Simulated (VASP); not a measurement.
# RbCdF3: time-dependent DFT spectra, part 4 of 5

Which functionals bind an exciton in RbCdF3? The cell has space group Pm-3m, a computed entry that need not be the common form of this compound. The start is a computed cell from the Materials Project.

VASP 6.6.1, plane waves and PAW; the level of theory is named at each step.

So far, lowest excitation (eV): step 5 (casida equation on LDA, time-dependent LDA, Casida form) 4.46; step 6 (random-phase approximation on LDA, RPA spectrum on LDA) 4.46; step 10 (casida equation on PBE0, time-dependent PBE0, Casida form) 7.07; step 11 (random-phase approximation on PBE0, RPA spectrum on PBE0) 7.69.

## Step 12: Dielectric constant

This step: LDA; plane waves and PAW (Cd, Rb_sv, F) (VASP 6.6.1).

Perturbation theory (LEPSILON) gives the dielectric tensor with local fields, and the Born charges. The dielectric constant will set the share of exact exchange; it needs a finer mesh and uses the standard data sets.

Input file INCAR:

```
SYSTEM = RbCdF3
PREC = Accurate
ENCUT = 520
EDIFF = 1E-08
NELM = 100
ISMEAR = 0
SIGMA = 0.01
LREAL = .FALSE.
ALGO = Normal
GGA = CA
NBANDS = 27
LWAVE = .FALSE.
LCHARG = .FALSE.
KPAR = 4
LEPSILON = .TRUE.
```

Input file POSCAR:

```
RbCdF3
1.0
    4.4249807300      0.0000000000      0.0000000000
    0.0000000000      4.4249807300      0.0000000000
    0.0000000000      0.0000000000      4.4249807300
Cd Rb F
1 1 3
Direct
    0.5000000000      0.5000000000      0.5000000000
    0.0000000000      0.0000000000      0.0000000000
    0.0000000000      0.5000000000      0.5000000000
    0.5000000000      0.0000000000      0.5000000000
    0.5000000000      0.5000000000      0.0000000000
```

Input file KPOINTS:

```
Automatic mesh
0
Gamma
7 7 7
0 0 0
```

The projector-augmented-wave data sets are Cd, Rb_sv and F (PBE family, release 64).

On the command line:

```sh
> mpirun -np 4 vasp_std
```

What it wrote:

```text
[... set-up lines as in an earlier step ...]
 entering main loop
       N       E                     dE             d eps       ncg     rms          rms(c)
DAV:   1     0.317028263160E+03    0.31703E+03   -0.23229E+04  1080   0.151E+03
DAV:   2    -0.541762017485E+01   -0.32245E+03   -0.31527E+03  1255   0.364E+02
DAV:   3    -0.238158125982E+02   -0.18398E+02   -0.18334E+02  1289   0.915E+01
DAV:   4    -0.242061164610E+02   -0.39030E+00   -0.38997E+00  1647   0.108E+01
DAV:   5    -0.242084539492E+02   -0.23375E-02   -0.23374E-02  1258   0.805E-01    0.113E+01
DAV:   6    -0.219797511597E+02    0.22287E+01   -0.79296E+00  1511   0.365E+01    0.857E+00
DAV:   7    -0.219585881458E+02    0.21163E-01   -0.95343E-01  1155   0.739E+00    0.558E+00
DAV:   8    -0.219158967738E+02    0.42691E-01   -0.36785E-01  1168   0.443E+00    0.123E+00
DAV:   9    -0.218919815732E+02    0.23915E-01   -0.97876E-02  1197   0.250E+00    0.176E-01
DAV:  10    -0.218923830240E+02   -0.40145E-03   -0.55080E-03  1283   0.656E-01    0.122E-01
DAV:  11    -0.218924424755E+02   -0.59451E-04   -0.22831E-04  1456   0.150E-01    0.774E-02
DAV:  12    -0.218924324189E+02    0.10057E-04   -0.21666E-04  1176   0.118E-01    0.126E-02
DAV:  13    -0.218924316334E+02    0.78558E-06   -0.69635E-06  1231   0.205E-02    0.717E-03
DAV:  14    -0.218924315215E+02    0.11188E-06   -0.85578E-07  1447   0.660E-03    0.961E-04
DAV:  15    -0.218924315282E+02   -0.67444E-08   -0.32501E-08  1158   0.150E-03
   1 F= -.21892432E+02 E0= -.21892432E+02  d E =-.182389E-16
 Linear response reoptimize wavefunctions to high precision
DAV:   1    -0.218924315205E+02    0.76839E-08   -0.28565E-08  1228   0.122E-03
DAV:   2    -0.218924315206E+02   -0.27285E-11   -0.11702E-09   796   0.257E-04
DAV:   3    -0.218924315206E+02    0.00000E+00   -0.87165E-11   690   0.533E-05
 Linear response G [H, r] |phi>, progress :
  Direction:   1
       N       E                     dE             d eps       ncg     rms
RMM:   1    -0.159401304663E+03   -0.15940E+03    0.34826E+02  2062   0.104E+02
RMM:   2    -0.159644816101E+03   -0.24351E+00   -0.11122E+01  1828   0.185E+01
RMM:   3    -0.159826179561E+03   -0.18136E+00   -0.88806E-01  2072   0.261E+00
RMM:   4    -0.159858229346E+03   -0.32050E-01   -0.15829E-01  2271   0.864E-01
RMM:   5    -0.159863417966E+03   -0.51886E-02   -0.39603E-02  2318   0.350E-01
RMM:   6    -0.159864393049E+03   -0.97508E-03   -0.12526E-02  2321   0.165E-01
RMM:   7    -0.159864662801E+03   -0.26975E-03   -0.10466E-02  2336   0.832E-02
RMM:   8    -0.159864753743E+03   -0.90942E-04   -0.41702E-03  2341   0.413E-02
RMM:   9    -0.159864770573E+03   -0.16830E-04   -0.11449E-04  2261   0.237E-02
RMM:  10    -0.159864772405E+03   -0.18318E-05    0.20334E-03  2205   0.169E-02
RMM:  11    -0.159864773687E+03   -0.12825E-05    0.49842E-06  2153   0.140E-02
RMM:  12    -0.159864773054E+03    0.63369E-06    0.11852E-03  2091   0.126E-02
RMM:  13    -0.159864773498E+03   -0.44480E-06   -0.36678E-04  2009   0.119E-02
RMM:  14    -0.159864773678E+03   -0.17995E-06   -0.42256E-04  1895   0.116E-02
RMM:  15    -0.159864773545E+03    0.13384E-06   -0.41513E-04  1795   0.114E-02
RMM:  16    -0.159864773879E+03   -0.33429E-06   -0.33350E-04  1777   0.114E-02
 Linear response G [H, r] |phi>, progress :
  Direction:   2
       N       E                     dE             d eps       ncg     rms
RMM:   1    -0.160359197059E+03   -0.16036E+03    0.36336E+02  2132   0.108E+02
RMM:   2    -0.160656022735E+03   -0.29683E+00   -0.13022E+01  1807   0.212E+01
RMM:   3    -0.160844868568E+03   -0.18885E+00   -0.98232E-01  2109   0.303E+00
RMM:   4    -0.160878892347E+03   -0.34024E-01   -0.17165E-01  2346   0.978E-01
RMM:   5    -0.160884018847E+03   -0.51265E-02   -0.39180E-02  2386   0.386E-01
RMM:   6    -0.160884940665E+03   -0.92182E-03   -0.11139E-02  2401   0.173E-01
RMM:   7    -0.160885138676E+03   -0.19801E-03   -0.62485E-03  2443   0.843E-02
RMM:   8    -0.160885222848E+03   -0.84172E-04    0.20959E-03  2472   0.422E-02
RMM:   9    -0.160885240044E+03   -0.17195E-04    0.35698E-05  2404   0.250E-02
RMM:  10    -0.160885246051E+03   -0.60074E-05    0.23292E-03  2357   0.190E-02
RMM:  11    -0.160885247148E+03   -0.10974E-05    0.12279E-04  2281   0.161E-02
RMM:  12    -0.160885245070E+03    0.20785E-05    0.36375E-06  2197   0.149E-02
RMM:  13    -0.160885245574E+03   -0.50372E-06   -0.45935E-04  2065   0.144E-02
RMM:  14    -0.160885245897E+03   -0.32335E-06   -0.21438E-04  1949   0.141E-02
RMM:  15    -0.160885247433E+03   -0.15364E-05   -0.10497E-06  1853   0.140E-02
 Linear response G [H, r] |phi>, progress :
  Direction:   3
       N       E                     dE             d eps       ncg     rms
RMM:   1    -0.150132093823E+03   -0.15013E+03    0.48289E+02  2104   0.108E+02
RMM:   2    -0.156551047187E+03   -0.64190E+01   -0.14048E+01  1748   0.216E+01
RMM:   3    -0.156772166541E+03   -0.22112E+00   -0.10488E+00  2033   0.302E+00
RMM:   4    -0.156805604172E+03   -0.33438E-01   -0.23653E-01  2231   0.980E-01
RMM:   5    -0.156811330920E+03   -0.57267E-02   -0.64031E-02  2274   0.403E-01
RMM:   6    -0.156812739748E+03   -0.14088E-02    0.42713E-03  2304   0.189E-01
RMM:   7    -0.156813044587E+03   -0.30484E-03   -0.32575E-02  2298   0.889E-02
RMM:   8    -0.156812951900E+03    0.92687E-04   -0.45831E-03  2289   0.431E-02
RMM:   9    -0.156813145526E+03   -0.19363E-03   -0.24138E-02  2212   0.262E-02
RMM:  10    -0.156813086120E+03    0.59406E-04   -0.78148E-03  2172   0.188E-02
RMM:  11    -0.156813082082E+03    0.40379E-05   -0.12497E-03  2110   0.156E-02
RMM:  12    -0.156813071546E+03    0.10536E-04   -0.11369E-03  2105   0.141E-02
RMM:  13    -0.156813073609E+03   -0.20631E-05   -0.12344E-03  2004   0.133E-02
RMM:  14    -0.156813067831E+03    0.57790E-05   -0.13907E-03  1914   0.130E-02
RMM:  15    -0.156813084796E+03   -0.16965E-04   -0.14809E-03  1847   0.128E-02
 Linear response to external field (no local field effect), progress :
  Direction:   1
       N       E                     dE             d eps       ncg     rms          rms(c)
RMM:   1    -0.356308339296E+00   -0.35631E+00   -0.90572E-01  2118   0.282E+00
RMM:   2    -0.364546509230E+00   -0.82382E-02   -0.27304E-02  1999   0.572E-01
RMM:   3    -0.366084528221E+00   -0.15380E-02   -0.29802E-03  2247   0.146E-01
RMM:   4    -0.366279634761E+00   -0.19511E-03   -0.40993E-04  2343   0.494E-02
RMM:   5    -0.366308032824E+00   -0.28398E-04   -0.63171E-05  2303   0.191E-02
RMM:   6    -0.366312228815E+00   -0.41960E-05   -0.37517E-05  2167   0.775E-03
RMM:   7    -0.366312884119E+00   -0.65530E-06    0.20068E-05  2131   0.354E-03
[...]
change of polarisation eV/A/(eV/A) component  1 :     0.733    -0.120    -0.055
 dielectric tensor                  component  1 :     2.530    -0.251    -0.114
 Linear response to external field (no local field effect), progress :
  Direction:   2
       N       E                     dE             d eps       ncg     rms          rms(c)
RMM:   1    -0.398714365678E+00   -0.39871E+00   -0.11343E+00  2146   0.301E+00
RMM:   2    -0.409809264323E+00   -0.11095E-01   -0.34127E-02  2051   0.660E-01
RMM:   3    -0.411773537516E+00   -0.19643E-02   -0.37435E-03  2324   0.181E-01
RMM:   4    -0.412019616301E+00   -0.24608E-03   -0.52434E-04  2426   0.636E-02
RMM:   5    -0.412055590593E+00   -0.35974E-04   -0.79331E-05  2404   0.245E-02
RMM:   6    -0.412060928511E+00   -0.53379E-05   -0.37511E-05  2295   0.101E-02
RMM:   7    -0.412061774226E+00   -0.84571E-06    0.21194E-05  2326   0.465E-03
RMM:   8    -0.412061911701E+00   -0.13748E-06    0.40798E-06  2296   0.210E-03
RMM:   9    -0.412061927738E+00   -0.16037E-07   -0.67845E-08  2220   0.121E-03
RMM:  10    -0.412061929101E+00   -0.13625E-08   -0.16490E-06  2037   0.906E-04
RMM:  11    -0.412061933426E+00   -0.43256E-08   -0.14413E-06  1822   0.804E-04
RMM:  12    -0.412061936545E+00   -0.31188E-08   -0.16978E-06  1559   0.767E-04
RMM:  13    -0.412061937115E+00   -0.57007E-09   -0.77454E-07  1318   0.752E-04
RMM:  14    -0.412061937144E+00   -0.28420E-10   -0.87536E-07  1231   0.746E-04
 change of polarisation eV/A/(eV/A) component  2 :    -0.120     0.824    -0.056
 dielectric tensor                  component  2 :    -0.251     2.721    -0.116
 Linear response to external field (no local field effect), progress :
  Direction:   3
       N       E                     dE             d eps       ncg     rms          rms(c)
RMM:   1    -0.359114874754E+00   -0.35911E+00   -0.95438E-01  2068   0.293E+00
RMM:   2    -0.368036371758E+00   -0.89215E-02   -0.30856E-02  1957   0.612E-01
RMM:   3    -0.369977411309E+00   -0.19410E-02   -0.30139E-03  2194   0.158E-01
RMM:   4    -0.370200392337E+00   -0.22298E-03   -0.42746E-04  2268   0.542E-02
RMM:   5    -0.370231519721E+00   -0.31127E-04   -0.66480E-05  2215   0.207E-02
RMM:   6    -0.370236036760E+00   -0.45170E-05   -0.74130E-06  2046   0.838E-03
RMM:   7    -0.370236740992E+00   -0.70423E-06    0.26944E-05  2068   0.389E-03
RMM:   8    -0.370236850923E+00   -0.10993E-06    0.56977E-06  2049   0.178E-03
RMM:   9    -0.370236861339E+00   -0.10417E-07    0.18152E-07  1981   0.104E-03
RMM:  10    -0.370236863797E+00   -0.24581E-08   -0.15673E-06  1856   0.789E-04
RMM:  11    -0.370236863577E+00    0.21981E-09   -0.22143E-06  1715   0.701E-04
RMM:  12    -0.370236870080E+00   -0.65022E-08   -0.25100E-06  1488   0.671E-04
RMM:  13    -0.370236869075E+00    0.10042E-08   -0.53473E-07  1299   0.659E-04
RMM:  14    -0.370236869512E+00   -0.43684E-09   -0.62565E-07  1190   0.656E-04
 change of polarisation eV/A/(eV/A) component  3 :    -0.055    -0.056     0.740
 dielectric tensor                  component  3 :    -0.114    -0.116     2.546
 Linear response to external field, progress :
  Direction:   1
       N       E                     dE             d eps       ncg     rms          rms(c)
RMM:   1    -0.371349475237E+00   -0.37135E+00   -0.99785E-01  4172   0.292E+00
RMM:   2    -0.380799407261E+00   -0.94499E-02   -0.30767E-02  3935   0.612E-01    0.980E-01
RMM:   3    -0.363337127863E+00    0.17462E-01   -0.24014E-02  3519   0.684E-01    0.518E-01
RMM:   4    -0.368693383168E+00   -0.53563E-02   -0.16764E-02  3475   0.625E-01    0.120E-01
RMM:   5    -0.373181036864E+00   -0.44877E-02   -0.12501E-03  4050   0.181E-01    0.205E-02
RMM:   6    -0.373554980695E+00   -0.37394E-03   -0.20549E-04  4461   0.488E-02    0.916E-03
RMM:   7    -0.373819973961E+00   -0.26499E-03   -0.23765E-05  4463   0.165E-02    0.325E-03
RMM:   8    -0.373808883726E+00    0.11090E-04    0.14390E-06  4671   0.687E-03    0.113E-03
RMM:   9    -0.373815901046E+00   -0.70173E-05    0.21137E-06  4773   0.287E-03    0.555E-04
RMM:  10    -0.373817695310E+00   -0.17943E-05   -0.94263E-07  4617   0.134E-03    0.483E-04
RMM:  11    -0.373821451285E+00   -0.37560E-05    0.59082E-07  4429   0.106E-03    0.290E-04
RMM:  12    -0.373819906113E+00    0.15452E-05   -0.30562E-07  4327   0.792E-04    0.902E-05
RMM:  13    -0.373819704774E+00    0.20134E-06   -0.58134E-07  4132   0.656E-04    0.557E-05
RMM:  14    -0.373819455373E+00    0.24940E-06   -0.69543E-07  3410   0.609E-04    0.389E-05
RMM:  15    -0.373819178472E+00    0.27690E-06   -0.82948E-07  3340   0.605E-04    0.836E-06
 change of polarisation eV/A/(eV/A) component  1 :     0.708    -0.087    -0.065
 dielectric tensor                  component  1 :     2.479    -0.182    -0.136
 Linear response to external field, progress :
  Direction:   2
       N       E                     dE             d eps       ncg     rms          rms(c)
RMM:   1    -0.371428375990E+00   -0.37143E+00   -0.99864E-01  4167   0.292E+00
RMM:   2    -0.380794475851E+00   -0.93661E-02   -0.30794E-02  3942   0.614E-01    0.980E-01
RMM:   3    -0.363327865958E+00    0.17467E-01   -0.23923E-02  3520   0.684E-01    0.518E-01
RMM:   4    -0.368700038620E+00   -0.53722E-02   -0.16824E-02  3472   0.625E-01    0.120E-01
RMM:   5    -0.373180006163E+00   -0.44800E-02   -0.12544E-03  4052   0.181E-01    0.204E-02
RMM:   6    -0.373551186718E+00   -0.37118E-03   -0.20743E-04  4472   0.487E-02    0.930E-03
RMM:   7    -0.373820129173E+00   -0.26894E-03   -0.20048E-05  4438   0.166E-02    0.326E-03
RMM:   8    -0.373805700545E+00    0.14429E-04    0.68356E-06  4667   0.689E-03    0.112E-03
RMM:   9    -0.373815050194E+00   -0.93496E-05    0.22904E-08  4763   0.285E-03    0.576E-04
RMM:  10    -0.373817013013E+00   -0.19628E-05   -0.33139E-07  4631   0.135E-03    0.499E-04
RMM:  11    -0.373820696859E+00   -0.36838E-05   -0.36898E-08  4453   0.105E-03    0.273E-04
RMM:  12    -0.373819509692E+00    0.11872E-05    0.17165E-07  4323   0.786E-04    0.855E-05
RMM:  13    -0.373819162337E+00    0.34735E-06   -0.41032E-07  4025   0.664E-04    0.518E-05
RMM:  14    -0.373819087149E+00    0.75188E-07   -0.59439E-07  3378   0.625E-04    0.325E-05
RMM:  15    -0.373818758361E+00    0.32879E-06   -0.65986E-07  3282   0.620E-04    0.380E-06
 change of polarisation eV/A/(eV/A) component  2 :    -0.087     0.708    -0.065
 dielectric tensor                  component  2 :    -0.182     2.479    -0.136
 Linear response to external field, progress :
  Direction:   3
       N       E                     dE             d eps       ncg     rms          rms(c)
RMM:   1    -0.371359640273E+00   -0.37136E+00   -0.99795E-01  4173   0.292E+00
RMM:   2    -0.380800457990E+00   -0.94408E-02   -0.30751E-02  3937   0.612E-01    0.980E-01
RMM:   3    -0.363336843994E+00    0.17464E-01   -0.23979E-02  3520   0.684E-01    0.518E-01
RMM:   4    -0.368695371115E+00   -0.53585E-02   -0.16747E-02  3471   0.625E-01    0.120E-01
RMM:   5    -0.373179501637E+00   -0.44841E-02   -0.12470E-03  4048   0.181E-01    0.205E-02
RMM:   6    -0.373553241649E+00   -0.37374E-03   -0.19013E-04  4465   0.486E-02    0.922E-03
RMM:   7    -0.373820797654E+00   -0.26756E-03    0.32013E-05  4442   0.165E-02    0.320E-03
RMM:   8    -0.373806513608E+00    0.14284E-04   -0.11796E-06  4669   0.683E-03    0.110E-03
RMM:   9    -0.373815356955E+00   -0.88433E-05    0.54957E-07  4761   0.280E-03    0.560E-04
RMM:  10    -0.373817328552E+00   -0.19716E-05    0.71477E-07  4616   0.135E-03    0.479E-04
RMM:  11    -0.373820680381E+00   -0.33518E-05   -0.62579E-07  4467   0.103E-03    0.242E-04
RMM:  12    -0.373819408915E+00    0.12715E-05   -0.10560E-06  4329   0.772E-04    0.721E-05
RMM:  13    -0.373819101933E+00    0.30698E-06   -0.78258E-07  3981   0.659E-04    0.436E-05
RMM:  14    -0.373819091354E+00    0.10579E-07   -0.79112E-07  3322   0.622E-04    0.283E-05
RMM:  15    -0.373818861397E+00    0.22996E-06   -0.66676E-07  3256   0.619E-04    0.259E-06
 change of polarisation eV/A/(eV/A) component  3 :    -0.068    -0.085     0.708
 dielectric tensor                  component  3 :    -0.142    -0.177     2.479
 Born effective charges drift removed
```

Wall time 5.8 min (4 MPI ranks of AMD EPYC 7R43, shared host); peak memory 1.5 GiB; 22 min of CPU time.

OUTCAR, selected parts (step 12):

```text
   k-points           NKPTS =     20   k-points in BZ     NKDIM =     20   number of bands    NBANDS=     27

   NELECT =      42.0000    total number of electrons

  Total       -1.9923222     -1.9923222     -1.9923222      0.0000000     -0.0000000      0.0000000
  in kB      -36.8413899    -36.8413899    -36.8413899      0.0000000     -0.0000000      0.0000000
  external PRESSURE =     -36.8413899 kB  Pullay stress =       0.0000000 kB

 MACROSCOPIC STATIC DIELECTRIC TENSOR (including local field effects in DFT)
 ------------------------------------------------------
           2.479150     0.000000    -0.000000
           0.000000     2.479150    -0.000000
           0.000000     0.000000     2.479150
 ------------------------------------------------------

 PIEZOELECTRIC TENSOR (including local field effects)  for field in x, y, z        (C/m^2)
          XX          YY          ZZ          XY          YZ          ZX
  --------------------------------------------------------------------------------
  x     0.00000     0.00000     0.00000     0.00000     0.00000     0.00000
  y     0.00000     0.00000     0.00000     0.00000     0.00000     0.00000
  z     0.00000     0.00000     0.00000     0.00000     0.00000     0.00000

 BORN EFFECTIVE CHARGES (including local field effects) (in |e|, cummulative output)
 ---------------------------------------------------------------------------------
 ion    1
    1     2.34947    -0.00000     0.00000
    2    -0.00000     2.34947     0.00000
    3    -0.00000     0.00000     2.34947
 ion    2
    1     1.23093     0.00000     0.00000
    2    -0.00000     1.23093     0.00000
    3    -0.00000     0.00000     1.23093
 ion    3
    1    -1.74092    -0.00000     0.00000
    2     0.00000    -0.91974     0.00000
    3     0.00000    -0.00000    -0.91974
 ion    4
    1    -0.91974     0.00000    -0.00000
    2     0.00000    -1.74092     0.00000
    3     0.00000     0.00000    -0.91974
 ion    5
    1    -0.91974    -0.00000     0.00000
    2     0.00000    -0.91974     0.00000
    3    -0.00000     0.00000    -1.74092

[... 7 parts as in an earlier step ...]

[... 4 further parts left out ...]
```

Energies printed during the response cycles are not total energies of the cell.

Numbers from this step:

```
Fermi energy                   : -1.905 eV
pressure                       : -3.684 GPa
gap on the k-mesh              : 3.003 eV
least direct gap on the k-mesh : 4.440 eV
```

Electronic dielectric tensor with local fields:

```
2.48 0.00 0.00
0.00 2.48 0.00
0.00 0.00 2.48
```

Born effective charge (e), principal values of the symmetric part by kind of site:

```
atom  atoms with these values    low  middle   high   mean
 Cd1                        1   2.35    2.35   2.35   2.35
 Rb2                        1   1.23    1.23   1.23   1.23
  F3                        3  -1.74   -0.92  -0.92  -1.19
```

In full for F3:

```
-1.74  0.00  0.00
 0.00 -0.92  0.00
 0.00  0.00 -0.92
```

The mean electronic (clamped-ion) dielectric constant is 2.48.

[end of part 4 of 5]

[Lines on the potential files, build, host, timing and source positions are cut from VASP's logs without a mark.]

[Logs are printed without paths, hosts, clocks, repeated set-up lines and the standing remarks that a program may print on its own settings, such as how far it seeks lower states.]

[Hosts, paths, dates, database ids (printed as entryN), source tags and the programs' standing remarks are cut or masked in the printed files.]

[Pressures printed for these runs are not shown converged in the cutoff: they can be off by several GPa and have the wrong sign.]

[In band tables of VASP the shares of atoms and orbitals are scaled to a sum of 1 inside the atoms' spheres.]
